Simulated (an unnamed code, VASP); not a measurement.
**SnO2 (P4_2/mnm) in two plane-wave programs**

One calculation is typed for both programs; each brings its own data sets. How far apart do they land? The cell is taken from a series of runs on this material, whose earlier steps may have relaxed, scaled, displaced or heated it; both programs get it as it stands.

Method: plane waves, with VASP 6.6.1 beside it; PBE0 form with 10 % exact exchange, in the unnamed code.

## 1. The starting structure

It takes space group P4_2/mnm (No. 136, tetragonal). The conventional cell has a = 4.768 Å, b = 4.768 Å, c = 3.212 Å, α = 90.00°, β = 90.00°, γ = 90.00°. Sn has 6 O at 2.07 Å nearest. O has 3 Sn at 2.07 Å nearest. Farther neighbours and most contacts between anions are not listed.

## 2. The unnamed code: single point, PBE0 form with 10 % exact exchange

The unnamed code runs on its default PAW (the set named soft_2) files.

With cell and atoms fixed, the geometry can't cause a difference; cores, projectors, grids and the points listed under the comparison can.

Contents of input.yaml:

```yaml
crystal:
  lattice:
    - [0.0, 4.76840094, 3.212428215]
    - [4.76840094, 0.0, 3.212428215]
    - [4.76840094, 4.76840094, 0.0]
  atoms:
    - { symbol: Sn, position: [0.25, 0.25, 0.25] }
    - { symbol: Sn, position: [0.75, 0.75, 0.75] }
    - { symbol: Sn, position: [-9.473844814784e-21, 9.473844814784e-21, 5.68430688887e-21] }
    - { symbol: Sn, position: [0.5, 0.5, 0.5] }
    - { symbol: O, position: [0.05663348939609, 0.4433665106039, 0.75] }
    - { symbol: O, position: [0.5566334893961, 0.9433665106039, 0.25] }
    - { symbol: O, position: [0.4433665106039, 0.05663348939609, 0.75] }
    - { symbol: O, position: [0.9433665106039, 0.5566334893961, 0.25] }
    - { symbol: O, position: [-1.561262144346e-37, -1.561262144346e-37, 0.3066334893961] }
    - { symbol: O, position: [0.5, 0.5, 0.8066334893961] }
    - { symbol: O, position: [7.337932078426e-36, 7.337932078426e-36, 0.6933665106039] }
    - { symbol: O, position: [0.5, 0.5, 0.1933665106039] }
basis:
  ecutwfc: 420.0
  ecutrho_ratio: 4
  xc_grid: 2
  fft_grid_basis: typed
  precision: f64
kpoints:
  mp_grid: { grid: [2, 2, 2] }
  band_path: { path: [VBM, CBM], npoints: 1 }
hamiltonian:
  xc: { preset: pbe0, exx: 0.1 }
  pseudopotentials: { kind: paw }
scf:
  max_iter: 60
  occupations: { method: fixed }
output:
  forces: true
checkpoint:
  write: "../host.hyb2.run"
  compress: false
  write_wavefunctions: true
  write_every: 100000
```

Started as:

```sh
dft run input.yaml --threads 10 --pin off --max-ram 65945MiB --backend cuda --events-out ev --progress --plain --runs-dir out
```

Numbers of over 12 decimals in the logs are rounded to 6 here.

Output:

```text
Engine: dft, x86_64-unknown-linux-gnu
Pseudopotentials: kind: paw
Pseudopotential: Sn, paw, valence charge 14, recommended cutoff 420 eV (normal), Sn.paw
Pseudopotential: O, paw, valence charge 6, recommended cutoff 420 eV (normal), O.paw
Functional definition: unnamed
  parameter a_1 = 0.1
  exchange = (1 - a_1)*pbe_x + a_1*exact_x
  correlation = pbe_c
davidson cushion auto → on  (no smearing: the cushion is to keep the highest requested band from converging to the state above it; pin scf.eigensolver.cushion to override)
device memory: the entry about to start is reckoned to put 4.5 GiB on a device that reports 78.6 GiB free
GPU FFT provider: cuFFT
GPU libraries: cuBLAS 13.8.2, cuFFT 12.4.0, cuSOLVER 12.3.4
Crystal: 12 atoms, lattice volume = 146.086 Å³
Basis set: ecut = 420 eV, 2899 PW (Γ), exchange–correlation on 80×80×96 points (8 copies of the dense FFT grid, shifted against one another)
Bands: 64, of which v1, the nominal top of the filled ones, is band 52 counted from 1 (51 counted from 0)
Symmetry: 32 space group operations
Space group: P42/mnm (ITA 136), of the structure as read, at distance tolerance 5.3e-5 Å
k-points: 4 of 8
Non-local potential: Sn, projectors of the file, l = 0: 2, l = 1: 2, l = 2: 2, l = 3: 2
Non-local potential: O, projectors of the file, l = 0: 2, l = 1: 2, l = 2: 1
PAW form: soft (Blöchl's): semilocal exchange-correlation on the pseudo side does not see the compensation charge
PAW frozen core: Sn, regenerated for the run's functional, and the local potential with it (the file was generated under x = pbe(κ = 0.804, μ = 0.219515), c = pbe(β = 0.066725))
PAW frozen core: O, regenerated for the run's functional, and the local potential with it (the file was generated under x = pbe(κ = 0.804, μ = 0.219515), c = pbe(β = 0.066725))
PAW one-centre angular grid: Sn, 590 points (default); XC on 64 Gauss nodes
PAW one-centre angular grid: O, 110 points (default); XC on 64 Gauss nodes
Initial density: superposition of atomic densities (neutral atoms: chi_scale 0, normalization atom), corrected by the library's trained network
Initial wavefunctions: pseudopotential atomic-orbital guess
GPU buffer pool allocated for 76800 grid points (all kernels)
GPU transforms: local potential and band sums: pruned to the plane-wave sphere, on 40×40×45
Functional: x = pbe(κ = 0.804, μ = 0.219515), c = pbe(β = 0.066725), warm-up for x = 0.9 pbe(κ = 0.804, μ = 0.219515) + 0.1 exact, c = pbe(β = 0.066725)
SCF iter   1: F=—  HF=-28635.711252 eV  |F-HF|=—  |Δ(HF+E_count)|=         —  Δρ=1.51e-3  dr2=1.69e-3  ethr=1.77e-3  ⟨swp⟩=8.2  Hψ=1191  notcnv=0
preconditioner: auto → none  [insulator: Δε(μ)=1.025 eV  Ē_g=19.581 eV  n_scr=42 (ndim 8)  ℏωp=31.3 eV  f_vac=0.030]
SCF iter   2: F=—  HF=-28635.719741 eV  |F-HF|=—  |Δ(HF+E_count)|=   8.49e-3  Δρ=1.00e-3  dr2=7.89e-4  ethr=1.63e-6  ⟨swp⟩=8.0  Hψ=1210  notcnv=0  defer=1
iter 3 solved again at ethr=6.64e-8 eV; its pass at ethr=7.59e-7 eV (dr2=6.91e-5 eV) is discarded
SCF iter   3: F=-28635.720099 eV  HF=-28635.719813 eV  |F-HF|=2.85e-4  |Δ(HF+E_count)|=   7.18e-5  Δρ=4.10e-4  dr2=7.04e-5  ethr=6.64e-8  ⟨swp⟩=4.0  Hψ=1232  notcnv=0
SCF 1 stopped early in 3 iterations: F = -28635.720099 eV  dr2 = 7.04e-5
  greatest PAW one-centre occupation: 0.996 electrons in one spin orbital (limit 2), on the Sn atom at site 3 (counted from 0), in its partial waves of l = 2
device memory: the entry about to start is reckoned to put 5.0 GiB (of the 5.1 GiB reckoned in all, the device holds 0.1 GiB already) on a device that reports 78.5 GiB free
GPU FFT provider: cuFFT
GPU libraries: cuBLAS 13.8.2, cuFFT 12.4.0, cuSOLVER 12.3.4
Initial density: handed on by an earlier stage of this run
Initial wavefunctions: those handed on with the density
GPU buffer pool allocated for 76800 grid points (all kernels)
GPU transforms: local potential and band sums: pruned to the plane-wave sphere, on 40×40×45
Functional: x = 0.9 pbe(κ = 0.804, μ = 0.219515) + 0.1 exact, c = pbe(β = 0.066725)
Exchange kernel: α = 0.1000, full range, Wigner–Seitz truncation, v(0) = 3846.9174 eV·Å³, q-mesh 2×2×2, nearest image of the exchange supercell L = 11.50 Å, pair-density grid 24×24×24, without the augmentation charges, whose exchange is taken in its separable form by FFT convolution over the k-point mesh (sized by the pseudopotential files, 32×32×32 at the most), smooth part of the exact exchange by density-matrix convolution in up to 1017.0 MiB of GPU memory as planned if the GPU has room (build and FFT work areas not counted)
Frozen-core exchange: fock
SCF iter   1: F=—  HF=-28640.808984 eV  |F-HF|=—  |Δ(HF+E_count)|=         —  Δρ=4.45e-3  dr2=2.06e-2  ethr=6.77e-7  ⟨swp⟩=8.2  Hψ=1329  notcnv=0
preconditioner: auto → none  [insulator: Δε(μ)=2.019 eV  Ē_g=20.968 eV  n_scr=42 (ndim 8)  ℏωp=31.3 eV  f_vac=0.031]
SCF iter   2: F=—  HF=-28640.804574 eV  |F-HF|=—  |Δ(HF+E_count)|=   4.41e-3  Δρ=2.59e-3  dr2=3.58e-3  ethr=6.77e-7  ⟨swp⟩=4.8  Hψ=910  notcnv=0
SCF iter   3: F=—  HF=-28640.808242 eV  |F-HF|=—  |Δ(HF+E_count)|=   3.67e-3  Δρ=1.07e-3  dr2=1.40e-3  ethr=6.77e-7  ⟨swp⟩=4.2  Hψ=768  notcnv=0
SCF iter   4: F=—  HF=-28640.807886 eV  |F-HF|=—  |Δ(HF+E_count)|=   3.56e-4  Δρ=1.33e-4  dr2=2.76e-5  ethr=6.77e-7  ⟨swp⟩=3.2  Hψ=626  notcnv=0
SCF iter   5: F=—  HF=-28640.807931 eV  |F-HF|=—  |Δ(HF+E_count)|=   4.54e-5  Δρ=8.76e-5  dr2=8.70e-6  ethr=2.18e-8  ⟨swp⟩=4.0  Hψ=694  notcnv=0
SCF iter   6: F=-28640.807929 eV  HF=-28640.807929 eV  |F-HF|=1.65e-9  |Δ(HF+E_count)|=   2.10e-6  Δρ=1.63e-5  dr2=4.90e-7  ethr=8.06e-9  ⟨swp⟩=3.0  Hψ=677  notcnv=0
SCF 2 stopped early in 6 iterations: F = -28640.807929 eV  dr2 = 4.90e-7
  Residual-converged pass: ⟨swp⟩=4.0  Hψ=753  notcnv=0  max |occ|·‖R‖ = 6.1e-6 eV (tolerance 6.7e-6 eV)  dr2=5.07e-7  dr2_onsite=7.01e-8  max |Δocc| = 0.0e0
hybrid outer 1: dexx = +4.479e-3 eV, tail = 7.02e-6 eV
GPU FFT provider: cuFFT
GPU libraries: cuBLAS 13.8.2, cuFFT 12.4.0, cuSOLVER 12.3.4
GPU buffer pool allocated for 76800 grid points (all kernels)
GPU transforms: local potential and band sums: pruned to the plane-wave sphere, on 40×40×45
Exchange kernel: α = 0.1000, full range, Wigner–Seitz truncation, v(0) = 3846.9174 eV·Å³, q-mesh 2×2×2, nearest image of the exchange supercell L = 11.50 Å, pair-density grid 24×24×24, without the augmentation charges, whose exchange is taken in its separable form by FFT convolution over the k-point mesh (sized by the pseudopotential files, 32×32×32 at the most), smooth part of the exact exchange by density-matrix convolution in up to 1017.0 MiB of GPU memory as planned if the GPU has room (build and FFT work areas not counted)
Frozen-core exchange: fock
SCF iter   1: F=—  HF=-28640.807864 eV  |F-HF|=—  |Δ(HF+E_count)|=         —  Δρ=1.00e-5  dr2=1.04e-7  ethr=3.38e-8  ⟨swp⟩=4.2  Hψ=617  notcnv=0
preconditioner: auto → none  [insulator: Δε(μ)=1.992 eV  Ē_g=20.978 eV  n_scr=42 (ndim 8)  ℏωp=31.3 eV  f_vac=0.033]
SCF iter   2: F=—  HF=-28640.807864 eV  |F-HF|=—  |Δ(HF+E_count)|=   1.26e-7  Δρ=4.94e-6  dr2=2.25e-8  ethr=9.22e-11  ⟨swp⟩=5.0  Hψ=1020  notcnv=0
SCF iter   3: F=—  HF=-28640.807864 eV  |F-HF|=—  |Δ(HF+E_count)|=   2.33e-9  Δρ=1.28e-6  dr2=2.92e-9  ethr=1.41e-11  ⟨swp⟩=3.8  Hψ=661  notcnv=0
SCF iter   4: F=-28640.807865 eV  HF=-28640.807865 eV  |F-HF|=3.46e-10  |Δ(HF+E_count)|=   5.15e-8  Δρ=7.39e-7  dr2=4.79e-10  ethr=1.15e-12 (applied; sched 1.00e-12)  ⟨swp⟩=5.5  Hψ=986  notcnv=0
SCF 3 converged in 4 iterations: F = -28640.807865 eV  dr2 = 4.79e-10
  Residual-converged pass: ⟨swp⟩=2.0  Hψ=489  notcnv=0  max |occ|·‖R‖ = 8.7e-7 eV (tolerance 1.1e-6 eV)  dr2=4.79e-10  dr2_onsite=9.52e-11  max |Δocc| = 0.0e0
hybrid outer 2: dexx = +4.370e-8 eV, tail = 1.50e-9 eV, Δε = 4.97e-4 eV (about 1.08e-5 eV left of the loop's levels), ΔF = 1.19e-4 eV/Å (tail 5.13e-5)
device memory: the entry about to start is reckoned to put 1.8 GiB on a device that reports 78.5 GiB free
NSCF: frozen V_eff on 30 k-points, pencils in batches of 32, up to order 284
device memory: the entry about to start is reckoned to put 1.8 GiB on a device that reports 78.5 GiB free
NSCF: frozen V_eff on 30 k-points, pencils in batches of 32, up to order 284
device memory: the entry about to start is reckoned to put 1.3 GiB on a device that reports 78.5 GiB free
NSCF: frozen V_eff on 5 k-points
device memory: the entry about to start is reckoned to put 1.3 GiB on a device that reports 78.5 GiB free
NSCF: frozen V_eff on 3 k-points
device memory: the entry about to start is reckoned to put 1.3 GiB on a device that reports 78.5 GiB free
NSCF: frozen V_eff on 3 k-points
device memory: the entry about to start is reckoned to put 1.3 GiB on a device that reports 78.5 GiB free
NSCF: frozen V_eff on 3 k-points
device memory: the entry about to start is reckoned to put 1.3 GiB on a device that reports 78.5 GiB free
NSCF: frozen V_eff on 3 k-points
device memory: the entry about to start is reckoned to put 1.3 GiB on a device that reports 78.5 GiB free
NSCF: frozen V_eff on 3 k-points
device memory: the entry about to start is reckoned to put 1.3 GiB on a device that reports 78.5 GiB free
NSCF: frozen V_eff on 2 k-points
hybrid SCF converged: 2 outer / 10 inner (+3 warm-up), last move |dexx| = 4.37e-8 eV, tail = 1.50e-9 eV
Stability not checked: this state was not tested for a lower state beside it, because the functional holds exact exchange (a hybrid, or Hartree-Fock), whose exchange loop this test does not read (fock_operator; see scf.lower_state_search)
Free energy (F): -28640.807865 eV
Frozen-core exchange: fock
Harris-Foulkes:  -28640.807865 eV  (|F-HF|=3.46e-10)
Internal energy: -28640.807865 eV  (E = F + TS)
E sigma→0 (E₀):  -28640.807865 eV
Fermi energy:    8.541663 eV
--- Per-component energies (eV) ---
  E_band       = -361.081741
  E_kinetic    = 2166.289258
  E_local      = -5794.026694  (includes V_loc(G=0)·N_el)
  E_nonlocal   = 264.487027
  E_hartree    = 3008.033367
  E_xc         = -1910.970527
  E_vxc        = -1022.213097  (∫ρ·V_xc dr)
  E_exx        = -138.653693  (= α·E_x^exact, valence–valence)
  E_paw        = -17925.795729  (= ΣΔE_a)
  E_vpaw       = -1714.397489  (= ΣTr[D̂ρ^β])
  E_aug_tail   = 0.019902  (compensation charges beyond the density's cutoff)
  E_ewald      = -8310.550340
  E_core_change = 0.359566  (= ΣΔE_core)
  E_smearing   = -0.000000  (= −TS)
  E_closure    = 0.000000  (closes the sum)
  Σ components = -28640.807865   (vs F -28640.807865, Δ=0.00e0)
--- Forces (eV/Å), atoms counted from 1 ---
  atom   1  Sn    -0.00000000    -0.00000000     0.00000000
  atom   2  Sn    -0.00000000    -0.00000000     0.00000000
  atom   3  Sn     0.00000000     0.00000000    -0.00000000
  atom   4  Sn     0.00000000     0.00000000     0.00000000
  atom   5  O      0.01968090    -0.01968090     0.00000000
  atom   6  O      0.01968090    -0.01968090     0.00000000
  atom   7  O     -0.01968090     0.01968090     0.00000000
  atom   8  O     -0.01968090     0.01968090     0.00000000
  atom   9  O     -0.01968090    -0.01968090     0.00000000
  atom  10  O     -0.01968090    -0.01968090     0.00000000
  atom  11  O      0.01968090     0.01968090     0.00000000
  atom  12  O      0.01968090     0.01968090     0.00000000
  max |Σ_I F_I| component: 2.08e-17 eV/Å
--- Band table (eV) ---
  k-point 0: bands = [... 48 lower, 7.7013, 7.8087, 7.8087, 8.5417, 10.5333, 14.3049, 14.3049, 15.6135, ... 2 higher]
  k-point 1: bands = [... 48 lower, 7.7067, 7.7067, 8.0428, 8.0428, 13.9655, 13.9655, 15.6623, 15.6623, ... 2 higher]
  k-point 2: bands = [... 48 lower, 7.9114, 7.9114, 7.9367, 7.9367, 13.8027, 13.8027, 15.9460, 15.9460, ... 2 higher]
  k-point 3: bands = [... 48 lower, 7.3084, 7.3084, 7.6337, 7.6337, 14.2313, 14.2313, 15.6638, 15.6638, ... 2 higher]
  guard bands above this table: 6 of the run's 64 bands. The solve was not asked for them (output.publish_guard_bands: true or output.eigenvalues: true publishes all)
```

Elapsed: 21 s, on 1 × NVIDIA H100 80GB HBM3 with 10 threads of AMD EPYC 7R13 (Zen 3), shared host; peak memory 1.3 GiB.

(Continued in part 2 of 2.)

[Lines on the potential files, build, host, timing and source positions are cut from VASP's logs without a mark.]

[Logs are printed without paths, hosts, clocks, repeated set-up lines and the standing remarks that a program may print on its own settings, such as how far it seeks lower states.]

[Hosts, paths, dates, database ids (printed as entryN), source tags and the programs' standing remarks are cut or masked in the printed files.]

[VASP runs that did not converge can be left out without a line of their own.]
